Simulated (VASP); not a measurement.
# Co3Ir (Pm-3m) in VASP: further runs, part 2 of 3

VASP 6.6.1. Earlier steps stand in the parts before.

### 3 Single point, PBEsol, collinear spin, ferromagnetic start (11.96 Å³/atom)

This run uses another cell than the first one, of 11.96 Å³/atom.

Input file INCAR:

```
SYSTEM = Co3Ir
ALGO = Fast ; EDIFF = 1E-6
ENCUT = 520 ; GGA = PS
ISIF = 2 ; ISMEAR = -1
ISPIN = 2 ; LASPH = .True.
LCHARG = .True. ; LELF = .True.
LMAXMIX = 4 ; LORBIT = 11
LREAL = .False. ; LVHAR = .True.
LWAVE = .False. ; MAGMOM = 0.6 2 2 2
NBANDS = 30 ; NELM = 150
PREC = Accurate ; SIGMA = 0.05
```

Input file KPOINTS:

```
k-points
0
Gamma
  8 8 8
  0 0 0
```

Input file POSCAR:

```
Co3Ir
1.0
    3.6297053669      0.0000000000      0.0000000000
    0.0000000000      3.6297053669      0.0000000000
    0.0000000000      0.0000000000      3.6297053669
Ir Co
1 3
Direct
    0.0000000000      0.0000000000      0.0000000000
    0.5000000000      0.5000000000      0.0000000000
    0.5000000000      0.0000000000      0.5000000000
    0.0000000000      0.5000000000      0.5000000000
```

Potentials or basis: VASP PAW PBE potentials, release 64 (Ir, Co).

On the command line:

```bash
cat potpaw_PBE.64/Ir/POTCAR potpaw_PBE.64/Co/POTCAR > POTCAR
mpirun -np 1 vasp_std > vasp.out
```

OUTCAR:

```text
SYSTEM = Co3Ir
   EDIFF = 1E-6
   ENCUT = 520
   GGA = PS
   ISIF = 2
   ISMEAR = -1
   ISPIN = 2
   LASPH = .True.
   LORBIT = 11
   LREAL = .False.
   NELM = 150
   PREC = Accurate

 ion  position               nearest neighbor table
   1  0.000  0.000  0.000-   2 2.57   3 2.57   4 2.57   3 2.57   4 2.57   2 2.57   4 2.57   4 2.57
                             2 2.57   3 2.57   3 2.57   2 2.57
   2  0.500  0.500  0.000-   1 2.57   3 2.57   4 2.57   3 2.57   4 2.57   1 2.57   3 2.57   3 2.57
                             1 2.57   4 2.57   4 2.57   1 2.57
   3  0.500  0.000  0.500-   1 2.57   2 2.57   4 2.57   1 2.57   2 2.57   2 2.57   4 2.57   2 2.57
                             1 2.57   4 2.57   1 2.57   4 2.57
   4  0.000  0.500  0.500-   1 2.57   2 2.57   3 2.57   1 2.57   2 2.57   1 2.57   3 2.57   1 2.57
                             2 2.57   3 2.57   2 2.57   3 2.57

  LATTYP: Found a simple cubic cell.
 ALAT       =     3.6297053669

  Lattice vectors:

 A1 = (   3.6297053669,   0.0000000000,   0.0000000000)
 A2 = (   0.0000000000,   3.6297053669,   0.0000000000)
 A3 = (   0.0000000000,   0.0000000000,   3.6297053669)

Analysis of symmetry for initial positions (statically):
=====================================================================
 Subroutine PRICEL returns:
 Original cell was already a primitive cell.

 Routine SETGRP: Setting up the symmetry group for a
 simple cubic supercell.

 Subroutine GETGRP returns: Found 48 space group operations
 (whereof 48 operations were pure point group operations)
 out of a pool of 48 trial point group operations.

The static configuration has the point symmetry O_h .

Analysis of symmetry for dynamics (positions and initial velocities):
=====================================================================
 Subroutine PRICEL returns:
 Original cell was already a primitive cell.

 Routine SETGRP: Setting up the symmetry group for a
 simple cubic supercell.

 Subroutine GETGRP returns: Found 48 space group operations
 (whereof 48 operations were pure point group operations)
 out of a pool of 48 trial point group operations.

The dynamic configuration has the point symmetry O_h .

Analysis of structural, dynamic, and magnetic symmetry:
=====================================================================
 Subroutine PRICEL returns:
 Original cell was already a primitive cell.

 Routine SETGRP: Setting up the symmetry group for a
 simple cubic supercell.

 Subroutine GETGRP returns: Found 48 space group operations
 (whereof 48 operations were pure point group operations)
 out of a pool of 48 trial point group operations.

The overall configuration has the point symmetry O_h .

 Subroutine INISYM returns: Found 48 space group operations
 (whereof 48 operations are pure point group operations),
 and found     1 'primitive' translations

----------------------------------------------------------------------------------------

                                     Primitive cell

  volume of cell :      47.8205

  direct lattice vectors                    reciprocal lattice vectors
     3.629705367  0.000000000  0.000000000     0.275504455  0.000000000  0.000000000
     0.000000000  3.629705367  0.000000000     0.000000000  0.275504455  0.000000000
     0.000000000  0.000000000  3.629705367     0.000000000  0.000000000  0.275504455

  length of vectors
     3.629705367  3.629705367  3.629705367     0.275504455  0.275504455  0.275504455
[... 82 lines left out ...]
   LASPH  =      T    aspherical Exc in radial PAW
   ENCUT  =  520.0 eV  38.22 Ry    6.18 a.u.   6.75  6.75  6.75*2*pi/ulx,y,z
   NELM   =    150;   NELMIN=  2; NELMDL= -5     # of ELM steps
   EDIFF  = 0.1E-05   stopping-criterion for ELM
   LREAL  =      F    real-space projection
   EDIFFG = 0.1E-04   stopping-criterion for IOM
   NSW    =      0    number of steps for IOM
   IBRION =     -1    ionic relax: 0-MD 1-quasi-New 2-CG
   NFREE  =      0    steps in history (QN), initial steepest desc. (CG)
   ISIF   =      2    stress and relaxation
   ISYM   =      2    0-nonsym 1-usesym 2-fastsym
   POTIM  = 0.5000    time-step for ionic-motion
   TEBEG  =    0.0;   TEEND  =   0.0 temperature during run
   PSTRESS=    0.0 pullay stress
   NELECT =      36.0000    total number of electrons
   NUPDOWN=      -1.0000    fix difference up-down
   EMIN   =  10.00;   EMAX   =-10.00  energy-range for DOS
   EFERMI =   0.00;   METHOD = LEGACY
   ISMEAR =    -1;   SIGMA  =   0.05  broadening in eV -4-tet -1-fermi 0-gaus
   EFERMI_NEDOS =   21; number of points for ismear=-14 and -15
   IALGO  =     68    algorithm
   IMIX   =      4    mixing-type and parameters
     AMIX     =   0.40;   BMIX     =  1.00
     AMIX_MAG =   1.60;   BMIX_MAG =  1.00
  volume/ion in A,a.u.               =      11.96        80.68
  Fermi-wavevector in a.u.,A,eV,Ry     =   1.489261  2.814296 30.176358  2.217900
  Thomas-Fermi vector in A             =   2.602192
   LORBIT       =     11    0 simple, 1 ext, 2 COOP (PROOUT), +10 PAW based schemes
   GGA     = PS    functional components
   LHFCALC =     F    Hartree Fock is set to
   AEXX    =    0.0000 exact exchange contribution
   IVDW    =     0    specifies the selected vdW correction
   LEPSILON=     F    determine dielectric tensor
   LRPA    =     F    only Hartree local field effects (RPA)
 spin polarized calculation
 RMM-DIIS sequential band-by-band and
  energy-cutoff  :      520.00
  volume of cell :       47.82
 maximum number of plane-waves:      1328
 NGX is ok and might be reduce to    28
   NGX = 13   NGY = 13   NGZ = 13

 number of electron      36.0000013 magnetization       5.2952984

 Free energy of the ion-electron system (eV)
  ---------------------------------------------------
  ext. energy  EPLUGINS =         0.00000000
  ---------------------------------------------------
  free energy    TOTEN  =       -32.76262143 eV

  energy without entropy =      -32.71870624  energy(sigma->0) =      -32.74066383

 E-fermi :   9.6441     XC(G=0): -13.5910

 val. band max:        9.6270991974   @ k =   0.5000   0.2500   0.2500
 cond. band min:       9.6475416399   @ k =   0.5000   0.5000   0.3750
 fundamental gap:      0.0204424425
 Fermi energy:         9.6441330471

 spin component 1

 k-point     1 :       0.0000    0.0000    0.0000
  band No.  band energies     occupation
      1       0.2319      1.00000
      2       3.5316      1.00000
      3       3.5316      1.00000
      4       4.5460      1.00000
      5       4.5460      1.00000
      6       4.5460      1.00000
[... 781 lines left out ...]
     29      23.4589      0.00000
     30      24.1025      0.00000

 [... further k-points ...]

 spin component 2

 k-point     1 :       0.0000    0.0000    0.0000
  band No.  band energies     occupation
      1       0.3420      1.00000
      2       4.1609      1.00000
      3       4.1609      1.00000
      4       5.3339      1.00000
      5       5.3339      1.00000
      6       5.3339      1.00000
[... 781 lines left out ...]
     29      23.8551      0.00000
     30      24.4731      0.00000

 [... further k-points ...]
[... 5 lines left out ...]
  --------------------------------------------------------------------------------------
  -------------------------------------------------------------------------------------
  Total       -3.3005719     -3.3005719     -3.3005719      0.0000000     -0.0000000      0.0000000
  in kB     -110.5823112   -110.5823112   -110.5823112      0.0000000     -0.0000000      0.0000000
  external PRESSURE =    -110.5823112 kB  Pullay stress =       0.0000000 kB

 VOLUME and BASIS-vectors are now :
 -----------------------------------------------------------------------------
  energy-cutoff  :      520.00
  volume of cell :       47.82
      direct lattice vectors                 reciprocal lattice vectors
     3.629705367  0.000000000  0.000000000     0.275504455  0.000000000  0.000000000
     0.000000000  3.629705367  0.000000000     0.000000000  0.275504455  0.000000000
     0.000000000  0.000000000  3.629705367     0.000000000  0.000000000  0.275504455

 POSITION                                       TOTAL-FORCE (eV/Angst)
 -----------------------------------------------------------------------------------
      0.00000      0.00000      0.00000         0.000000      0.000000      0.000000
      1.81485      1.81485      0.00000         0.000000      0.000000      0.000000
      1.81485      0.00000      1.81485         0.000000      0.000000      0.000000
      0.00000      1.81485      1.81485         0.000000      0.000000      0.000000
 -----------------------------------------------------------------------------------
    total drift:                                0.000000      0.000000      0.000000

  FREE ENERGIE OF THE ION-ELECTRON SYSTEM (eV)
  ---------------------------------------------------
  free  energy   TOTEN  =       -32.7626214264 eV

  energy  without entropy=      -32.7187062362  energy(sigma->0) =      -32.74066383

 total charge

# of ion       s       p       d       tot
------------------------------------------
    1        0.723   0.666   7.005   8.394
    2        0.464   0.517   7.239   8.219
    3        0.464   0.517   7.239   8.219
    4        0.464   0.517   7.239   8.219
--------------------------------------------------
tot          2.115   2.217  28.721  33.052

 magnetization (x)

# of ion       s       p       d       tot
------------------------------------------
    1       -0.013  -0.050   0.611   0.548
    2       -0.006  -0.022   1.618   1.590
    3       -0.006  -0.022   1.618   1.590
    4       -0.006  -0.022   1.618   1.590
--------------------------------------------------
tot         -0.032  -0.115   5.465   5.318
```

OSZICAR:

```text
N       E                     dE             d eps       ncg     rms          rms(c)
DAV:   1     0.260859076224E+03    0.26086E+03   -0.15648E+04  4296   0.150E+03
DAV:   2    -0.193703667644E+02   -0.28023E+03   -0.25732E+03  4206   0.324E+02
DAV:   3    -0.372053567751E+02   -0.17835E+02   -0.16698E+02  4638   0.105E+02
DAV:   4    -0.374950513822E+02   -0.28969E+00   -0.28924E+00  4890   0.132E+01
DAV:   5    -0.375058562239E+02   -0.10805E-01   -0.10804E-01  6036   0.194E+00    0.250E+01
RMM:   6    -0.431259144592E+02   -0.56201E+01   -0.36681E+01  4615   0.595E+01    0.361E+01
RMM:   7    -0.331230604828E+02    0.10003E+02   -0.95167E+00  4274   0.290E+01    0.816E+00
RMM:   8    -0.328466189536E+02    0.27644E+00   -0.24364E-01  4598   0.390E+00    0.351E+00
RMM:   9    -0.327763121160E+02    0.70307E-01   -0.53154E-02  4678   0.172E+00    0.178E+00
RMM:  10    -0.327635394812E+02    0.12773E-01   -0.16652E-02  5015   0.700E-01    0.535E-01
RMM:  11    -0.327627885759E+02    0.75091E-03   -0.46298E-03  5322   0.403E-01    0.227E-01
RMM:  12    -0.327626195159E+02    0.16906E-03   -0.10227E-03  5311   0.215E-01    0.942E-02
RMM:  13    -0.327626374101E+02   -0.17894E-04   -0.26502E-04  5933   0.768E-02    0.817E-02
RMM:  14    -0.327626214873E+02    0.15923E-04   -0.34975E-05  5286   0.362E-02    0.350E-02
RMM:  15    -0.327626208705E+02    0.61687E-06   -0.12595E-05  4959   0.202E-02    0.846E-03
RMM:  16    -0.327626214264E+02   -0.55594E-06   -0.38072E-06  3973   0.107E-02
   1 F= -.32762621E+02 E0= -.32740664E+02  d E =-.439152E-01  mag=     5.2967
```

Run time: 2 min. Hardware: 1 thread of Intel Xeon Platinum 8488C (Sapphire Rapids), shared host; peak memory 0.22 GiB.

Results:

```
Free energy                                           : -32.7626 eV
Pressure                                              : -11.1 GPa
Net moment                                            : 5.30 μB per cell
Site moments                                          : Ir +0.55; Co +1.59 μB
Valence electrons inside the program's atomic spheres : Ir 8.39; Co 8.22
```

Caveat: the cell stands under tension; the PAW data sets were made with another functional, which shifts forces and pressure a little; spin-orbit coupling is left out, which moves the levels of the heavy elements.

### 4 Single point, PBEsol, collinear spin, ferromagnetic start (12.19 Å³/atom)

This run uses another cell than the first one, of 12.19 Å³/atom.

Input file INCAR:

```
  PREC = Accurate
  ENCUT = 520
  EDIFF = 1E-6
  ISMEAR = -1
  SIGMA = 0.05
  LREAL = False
  LASPH = True
  NELM = 150
  ALGO = Normal
  ISIF = 2
  LWAVE = False
  LCHARG = False
  ISPIN = 2
  MAGMOM = 0.6 2 2 2
  LORBIT = 11
  LMAXMIX = 4
  GGA = PS
  NBANDS = 30
```

Input file KPOINTS:

```
Automatic mesh
0
Gamma
  8 8 8
```

Input file POSCAR:

```
Co3Ir
1.0
    3.6528251327      0.0000000000      0.0000000000
    0.0000000000      3.6528251327      0.0000000000
    0.0000000000      0.0000000000      3.6528251327
Ir Co
1 3
Direct
    0.0000000000      0.0000000000      0.0000000000
    0.5000000000      0.5000000000      0.0000000000
    0.5000000000      0.0000000000      0.5000000000
    0.0000000000      0.5000000000      0.5000000000
```

On the command line:

```bash
cat potpaw_PBE.64/Ir/POTCAR potpaw_PBE.64/Co/POTCAR > POTCAR
mpirun -np 1 vasp_std > vasp.out
```

It took 70 s on 1 thread of Intel Xeon Platinum 8259CL at 2.50GHz (Skylake/Cascade Lake), shared host; peak memory 0.22 GiB.

Results (log left out):

```
Free energy                                           : -32.6886 eV
Pressure                                              : -15.0 GPa
Net moment                                            : 5.41 μB per cell
Site moments                                          : Ir +0.56; Co +1.63 μB
Valence electrons inside the program's atomic spheres : Ir 8.35; Co 8.18
```

Levels at points of the mesh, in eV from the Fermi level:
Spin up:
| k point | band 19 | band 20 | band 21 | band 22 | band 23 | band 24 |
| --- | --- | --- | --- | --- | --- | --- |
| (0.00, 0.00, 0.00) | 0.65 | 0.65 | 0.65 | 2.31 | 2.31 | 2.31 |
| (0.50, 0.00, 0.00) | -1.14 | -0.72 | -0.70 | 0.59 | 7.56 | 7.56 |
| (0.50, 0.50, 0.00) | -1.13 | -1.13 | 0.69 | 0.69 | 1.63 | 2.75 |
| (0.50, 0.50, 0.50) | -0.20 | -0.16 | -0.16 | -0.16 | 0.11 | 0.11 |
Spin down:
```csv
k point,band 14,band 15,band 16,band 17,band 18,band 19
"(0.00, 0.00, 0.00)",1.11,1.11,1.11,1.35,1.35,1.76
"(0.50, 0.00, 0.00)",-0.25,-0.20,-0.20,-0.05,0.02,0.52
"(0.50, 0.50, 0.00)",-0.38,-0.35,-0.35,-0.17,0.12,0.17
"(0.50, 0.50, 0.50)",-0.12,-0.12,-0.12,0.92,0.92,0.92
```

Caveat: the cell stands under tension; the PAW data sets were made with another functional, which shifts forces and pressure a little; spin-orbit coupling is left out, which moves the levels of the heavy elements.

(Continued in part 3 of 3.)
